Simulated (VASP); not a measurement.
# MoRu3 (P6_3/mmc) in VASP: a series of runs

Runs on MoRu3. Level: r2SCAN. Tasks: single point.

Program: VASP 6.6.1. These are calculated values, not measurements. Logs are shortened: lines on timing, memory, paths and dates and some standing lists are left out, and cuts for length are marked.

### 1 The cell of the first run

Symmetry: P6_3/mmc, No. 194, hexagonal system. The conventional cell has a = 5.463 Å, b = 5.463 Å, c = 4.324 Å, α = 90.00°, β = 90.00°, γ = 120.00°. Mo (site symmetry -6m2) has 12 Ru at 2.68 to 2.73 Å within 3.5 Å. Within 3.5 Å of Ru (site symmetry mm2) lie 8 Ru at 2.68 to 2.73 Å and 4 Mo at 2.68 to 2.73 Å.

### 2 Single point, r2SCAN

File POSCAR:

```
MoRu3
1.0
    5.4633817722      0.0000000000      0.0000000000
   -2.7316908861      4.7314274053      0.0000000000
    0.0000000000      0.0000000000      4.3244268522
Mo Ru
2 6
Direct
    0.6666666667      0.3333333333      0.2500000000
    0.3333333333      0.6666666667      0.7500000000
    0.8333953471      0.1666046529      0.7500000000
    0.3332093059      0.1666046529      0.7500000000
    0.8333953471      0.6667906941      0.7500000000
    0.1666046529      0.8333953471      0.2500000000
    0.6667906941      0.8333953471      0.2500000000
    0.1666046529      0.3332093059      0.2500000000
```

File INCAR.step1:

```
SYSTEM = MoRu3
PREC = Accurate
ENCUT = 520
ISMEAR = 0
SIGMA = 0.1
LREAL = .FALSE.
LASPH = .TRUE.
NELM = 100
NBANDS = 66
GGA = PE
ALGO = Normal
EDIFF = 1E-4
LWAVE = .TRUE.
LCHARG = .FALSE.
```

File INCAR.step2:

```
SYSTEM = MoRu3
PREC = Accurate
ENCUT = 520
EDIFF = 1E-6
ISMEAR = 0
SIGMA = 0.1
LREAL = .FALSE.
LASPH = .TRUE.
NELM = 100
ALGO = Normal
ISIF = 2
LWAVE = .FALSE.
LCHARG = .TRUE.
METAGGA = R2SCAN
LMIXTAU = .TRUE.
LELF = .TRUE.
LVHAR = .TRUE.
NBANDS = 66
ISTART = 1
```

File KPOINTS:

```
Automatic mesh
0
G
  6 6 8
  0 0 0
```

Potentials or basis: VASP PAW PBE potentials, release 64 (Mo_sv, Ru_pv).

Run with:

```console
cat potpaw_PBE.64/Mo_sv/POTCAR potpaw_PBE.64/Ru_pv/POTCAR > POTCAR
cp INCAR.step1 INCAR
mpirun -np 1 vasp_std > vasp.out
cp INCAR.step2 INCAR
mpirun -np 1 vasp_std > vasp.out
```

OUTCAR:

```text
SYSTEM = MoRu3
   PREC = Accurate
   ENCUT = 520
   EDIFF = 1E-6
   ISMEAR = 0
   LREAL = .FALSE.
   LASPH = .TRUE.
   NELM = 100
   ISIF = 2
   METAGGA = R2SCAN
   ISTART = 1

 ion  position               nearest neighbor table
   1  0.667  0.333  0.250-   3 2.68   3 2.68   4 2.68   4 2.68   5 2.68   5 2.68   8 2.73   7 2.73
                             6 2.73   6 2.73   8 2.73   7 2.73
   2  0.333  0.667  0.750-   6 2.68   6 2.68   7 2.68   7 2.68   8 2.68   8 2.68   5 2.73   4 2.73
                             3 2.73   3 2.73   5 2.73   4 2.73
   3  0.833  0.167  0.750-   8 2.68   8 2.68   7 2.68   7 2.68   1 2.68   1 2.68   4 2.73   5 2.73
                             2 2.73   2 2.73   4 2.73   5 2.73
   4  0.333  0.167  0.750-   6 2.68   6 2.68   8 2.68   8 2.68   1 2.68   1 2.68   3 2.73   5 2.73
                             2 2.73   2 2.73   3 2.73   5 2.73
   5  0.833  0.667  0.750-   6 2.68   6 2.68   7 2.68   7 2.68   1 2.68   1 2.68   4 2.73   3 2.73
                             2 2.73   2 2.73   3 2.73   4 2.73
   6  0.167  0.833  0.250-   5 2.68   5 2.68   4 2.68   4 2.68   2 2.68   2 2.68   7 2.73   8 2.73
                             1 2.73   1 2.73   7 2.73   8 2.73
   7  0.667  0.833  0.250-   3 2.68   3 2.68   5 2.68   5 2.68   2 2.68   2 2.68   6 2.73   8 2.73
                             1 2.73   1 2.73   6 2.73   8 2.73
   8  0.167  0.333  0.250-   3 2.68   3 2.68   4 2.68   4 2.68   2 2.68   2 2.68   7 2.73   6 2.73
                             1 2.73   1 2.73   6 2.73   7 2.73

  LATTYP: Found a hexagonal cell.
 ALAT       =     5.4633817722
 C/A-ratio  =     0.7915293187

  Lattice vectors:

 A1 = (   5.4633817722,   0.0000000000,   0.0000000000)
 A2 = (  -2.7316908861,   4.7314274053,   0.0000000000)
 A3 = (   0.0000000000,   0.0000000000,   4.3244268522)

Analysis of symmetry for initial positions (statically):
=====================================================================
 Subroutine PRICEL returns:
 Original cell was already a primitive cell.

 Routine SETGRP: Setting up the symmetry group for a
 hexagonal supercell.

 Subroutine GETGRP returns: Found 24 space group operations
 (whereof 12 operations were pure point group operations)
 out of a pool of 24 trial point group operations.

The static configuration has the point symmetry D_3d.
 The point group associated with its full space group is D_6h.

Analysis of symmetry for dynamics (positions and initial velocities):
=====================================================================
 Subroutine PRICEL returns:
 Original cell was already a primitive cell.

 Routine SETGRP: Setting up the symmetry group for a
 hexagonal supercell.

 Subroutine GETGRP returns: Found 24 space group operations
 (whereof 12 operations were pure point group operations)
 out of a pool of 24 trial point group operations.

The dynamic configuration has the point symmetry D_3d.
 The point group associated with its full space group is D_6h.

 Subroutine INISYM returns: Found 24 space group operations
 (whereof 12 operations are pure point group operations),
 and found     1 'primitive' translations

----------------------------------------------------------------------------------------

                                     Primitive cell

  volume of cell :     111.7847

  direct lattice vectors                    reciprocal lattice vectors
     5.463381772  0.000000000  0.000000000     0.183036815  0.105676355  0.000000000
    -2.731690886  4.731427405  0.000000000     0.000000000  0.211352709  0.000000000
     0.000000000  0.000000000  4.324426852     0.000000000  0.000000000  0.231244517

  length of vectors
     5.463381772  5.463381772  4.324426852     0.211352709  0.211352709  0.231244517

  position of ions in fractional coordinates (direct lattice)
     0.666666667  0.333333333  0.250000000
     0.333333333  0.666666667  0.750000000
     0.833395347  0.166604653  0.750000000
     0.333209306  0.166604653  0.750000000
     0.833395347  0.666790694  0.750000000
     0.166604653  0.833395347  0.250000000
     0.666790694  0.833395347  0.250000000
     0.166604653  0.333209306  0.250000000

  ion indices of the primitive-cell ions
   primitive index   ion index
                 1           1
                 2           2
                 3           3
                 4           4
                 5           5
                 6           6
                 7           7
                 8           8

----------------------------------------------------------------------------------------

 KPOINTS: Automatic mesh

Automatic generation of k-mesh.
 Grid dimensions read from file:
 generate k-points for:    6    6    8

 Generating k-lattice:

  Cartesian coordinates                     Fractional coordinates (reciprocal lattice)
     0.030506136  0.017612726  0.000000000     0.166666667 -0.000000000  0.000000000
     0.000000000  0.035225452  0.000000000     0.000000000  0.166666667  0.000000000
     0.000000000  0.000000000  0.028905565     0.000000000  0.000000000  0.125000000

  Length of vectors
     0.035225452  0.035225452  0.028905565

  Shift w.r.t. Gamma in fractional coordinates (k-lattice)
     0.000000000  0.000000000  0.000000000

 Subroutine IBZKPT returns following result:
 ===========================================

 Found     35 irreducible k-points:

 Following reciprocal coordinates:
            Coordinates               Weight
  0.000000  0.000000  0.000000      1.000000
  0.166667  0.000000  0.000000      6.000000
  0.333333  0.000000  0.000000      6.000000
  0.500000  0.000000  0.000000      3.000000
  0.166667  0.166667  0.000000      6.000000
  0.333333  0.166667  0.000000     12.000000
[... 16 lines left out ...]
  0.166667  0.000000  0.375000     12.000000
  0.333333  0.000000  0.375000     12.000000
 [... further k-points ...]
   k-points           NKPTS =     35   k-points in BZ     NKDIM =     35   number of bands    NBANDS=     66
   number of dos      NEDOS =    301   number of ions     NIONS =      8
   total plane-waves  NPLWV =  56448
   dimension x,y,z NGX =    42 NGY =   42 NGZ =   32
   dimension x,y,z NGXF=    84 NGYF=   84 NGZF=   64
   ions per type =               2   6
   NGX,Y,Z   is equivalent  to a cutoff of  12.78, 12.78, 12.30 a.u.
   NGXF,Y,Z  is equivalent  to a cutoff of  25.56, 25.56, 24.60 a.u.
 SYSTEM =  MoRu3
   PREC   = accura    normal or accurate (medium, high low for compatibility)
   ISTART =      1    job   : 0-new  1-cont  2-samecut
   ICHARG =      0    charge: 1-file 2-atom 10-const
   ISPIN  =      1    spin polarized calculation?
   LNONCOLLINEAR =      F non collinear calculations
   LSORBIT =      F    spin-orbit coupling
   LASPH  =      T    aspherical Exc in radial PAW
   ENCUT  =  520.0 eV  38.22 Ry    6.18 a.u.  10.16 10.16  8.04*2*pi/ulx,y,z
   NELM   =    100;   NELMIN=  2; NELMDL=  0     # of ELM steps
   EDIFF  = 0.1E-05   stopping-criterion for ELM
   LREAL  =      F    real-space projection
   EDIFFG = 0.1E-04   stopping-criterion for IOM
   NSW    =      0    number of steps for IOM
   IBRION =     -1    ionic relax: 0-MD 1-quasi-New 2-CG
   NFREE  =      0    steps in history (QN), initial steepest desc. (CG)
   ISIF   =      2    stress and relaxation
   ISYM   =      2    0-nonsym 1-usesym 2-fastsym
   POTIM  = 0.5000    time-step for ionic-motion
   TEBEG  =    0.0;   TEEND  =   0.0 temperature during run
   PSTRESS=    0.0 pullay stress
   NELECT =     112.0000    total number of electrons
   NUPDOWN=      -1.0000    fix difference up-down
   EMIN   =  10.00;   EMAX   =-10.00  energy-range for DOS
   EFERMI =   0.00;   METHOD = LEGACY
   ISMEAR =     0;   SIGMA  =   0.10  broadening in eV -4-tet -1-fermi 0-gaus
   EFERMI_NEDOS =   21; number of points for ismear=-14 and -15
   IALGO  =     38    algorithm
   IMIX   =      4    mixing-type and parameters
     AMIX     =   0.40;   BMIX     =  1.00
     AMIX_MAG =   1.60;   BMIX_MAG =  1.00
  volume/ion in A,a.u.               =      13.97        94.30
  Fermi-wavevector in a.u.,A,eV,Ry     =   1.638149  3.095653 36.511673  2.683532
  Thomas-Fermi vector in A             =   2.729170
   LORBIT       =      0    0 simple, 1 ext, 2 COOP (PROOUT), +10 PAW based schemes
   METAGGA = R2SCAN    functional components
   LHFCALC =     F    Hartree Fock is set to
   AEXX    =    0.0000 exact exchange contribution
   IVDW    =     0    specifies the selected vdW correction
   LEPSILON=     F    determine dielectric tensor
   LRPA    =     F    only Hartree local field effects (RPA)
 non-spin polarized calculation
 Gauss-broadening in eV      SIGMA  =   0.10
  energy-cutoff  :      520.00
  volume of cell :      111.78
 maximum number of plane-waves:      3036
 NGX is ok and might be reduce to    42
   NGX = 21   NGY = 21   NGZ = 17

 number of electron     112.0000024 magnetization

 Free energy of the ion-electron system (eV)
  ---------------------------------------------------
  ext. energy  EPLUGINS =         0.00000000
  ---------------------------------------------------
  free energy    TOTEN  =      -205.15881728 eV

  energy without entropy =     -205.12082097  energy(sigma->0) =     -205.13981912

 E-fermi :  12.4999     XC(G=0): -15.2424

 val. band max:       12.4965411293   @ k =   0.1667   0.1667   0.3750
 cond. band min:      12.5114126466   @ k =   0.1667   0.1667   0.2500
 fundamental gap:      0.0148715173
 Fermi energy:        12.4998868700

 k-point     1 :       0.0000    0.0000    0.0000
  band No.  band energies     occupation
      1     -50.2846      2.00000
      2     -50.2812      2.00000
      3     -31.9378      2.00000
      4     -31.9349      2.00000
      5     -31.7503      2.00000
      6     -31.6797      2.00000
[... 58 lines left out ...]
     65      15.5925      0.00000
     66      15.5925      0.00000

 k-point     2 :       0.1667    0.0000    0.0000
  band No.  band energies     occupation
      1     -50.2845      2.00000
      2     -50.2815      2.00000
      3     -31.9230      2.00000
      4     -31.9023      2.00000
      5     -31.7224      2.00000
      6     -31.6713      2.00000
[... 1576 lines left out ...]
     65      14.7897      0.00000
     66      14.8022      0.00000

 [... further k-points ...]

------------------------ aborting loop because EDIFF is reached ----------------------------------------

  FORCE on cell =-STRESS in cart. coord.  units (eV):
  Direction    XX          YY          ZZ          XY          YZ          ZX
  --------------------------------------------------------------------------------------
  -------------------------------------------------------------------------------------
  Total        0.9562774      0.9562774      1.0496181     -0.0000000      0.0000000      0.0000000
  in kB       13.7060457     13.7060457     15.0438719     -0.0000000      0.0000000      0.0000000
  external PRESSURE =      14.1519878 kB  Pullay stress =       0.0000000 kB

 VOLUME and BASIS-vectors are now :
 -----------------------------------------------------------------------------
  energy-cutoff  :      520.00
  volume of cell :      111.78
      direct lattice vectors                 reciprocal lattice vectors
     5.463381772  0.000000000  0.000000000     0.183036815  0.105676355  0.000000000
    -2.731690886  4.731427405  0.000000000     0.000000000  0.211352709  0.000000000
     0.000000000  0.000000000  4.324426852     0.000000000  0.000000000  0.231244517

 POSITION                                       TOTAL-FORCE (eV/Angst)
 -----------------------------------------------------------------------------------
      2.73169      1.57714      1.08111         0.000000      0.000000      0.000000
     -0.00000      3.15428      3.24332         0.000000      0.000000      0.000000
      4.09804      0.78828      3.24332         0.006243     -0.003604      0.000000
      1.36534      0.78828      3.24332        -0.006243     -0.003604      0.000000
      2.73169      3.15487      3.24332         0.000000      0.007208     -0.000000
     -1.36635      3.94315      1.08111        -0.006243      0.003604     -0.000000
      1.36635      3.94315      1.08111         0.006243      0.003604     -0.000000
     -0.00000      1.57656      1.08111         0.000000     -0.007208      0.000000
 -----------------------------------------------------------------------------------
    total drift:                                0.000000     -0.000000      0.000000

  FREE ENERGIE OF THE ION-ELECTRON SYSTEM (eV)
  ---------------------------------------------------
  free  energy   TOTEN  =      -205.1588172773 eV

  energy  without entropy=     -205.1208209679  energy(sigma->0) =     -205.13981912
```

Wall time 7 min (1 thread of Intel Xeon 6975P-C (Granite Rapids), shared host); peak memory 0.36 GiB.

Results:

```
Free energy            : -205.1588 eV
Pressure               : 1.4 GPa
Largest force          : 0.007 eV/Å
Band gap on the k mesh : zero (bands 56 and 57 overlap by 1.97 eV)
```

Forces on the atoms (eV/Å):
```
Mo   0.000  0.000  0.000
Mo   0.000  0.000  0.000
Ru   0.006 -0.004  0.000
Ru  -0.006 -0.004  0.000
Ru   0.000  0.007  0.000
Ru  -0.006  0.004  0.000
Ru   0.006  0.004  0.000
Ru   0.000 -0.007  0.000
```

Levels at points of the mesh, in eV from the Fermi level:
```
           k point  band 53  band 54  band 55  band 56  band 57  band 58  band 59  band 60  band 61  band 62
(0.00, 0.00, 0.00)    -0.98    -0.80    -0.80    -0.38     1.75     1.75     2.16     2.23     2.26     2.26
(0.50, 0.00, 0.00)    -1.07    -0.60    -0.58    -0.31    -0.18     0.25     0.62     0.67     1.10     1.42
(0.00, 0.00, 0.50)     0.83     0.83     0.83     0.83     1.59     1.59     1.62     1.62     1.62     1.62
(0.50, 0.00, 0.50)    -1.17    -1.17    -0.63    -0.63    -0.48    -0.48     1.08     1.08     1.73     1.73
```

Caveat: the PAW data sets were made with another functional, which shifts forces and pressure a little.

[end of part 1 of 2]
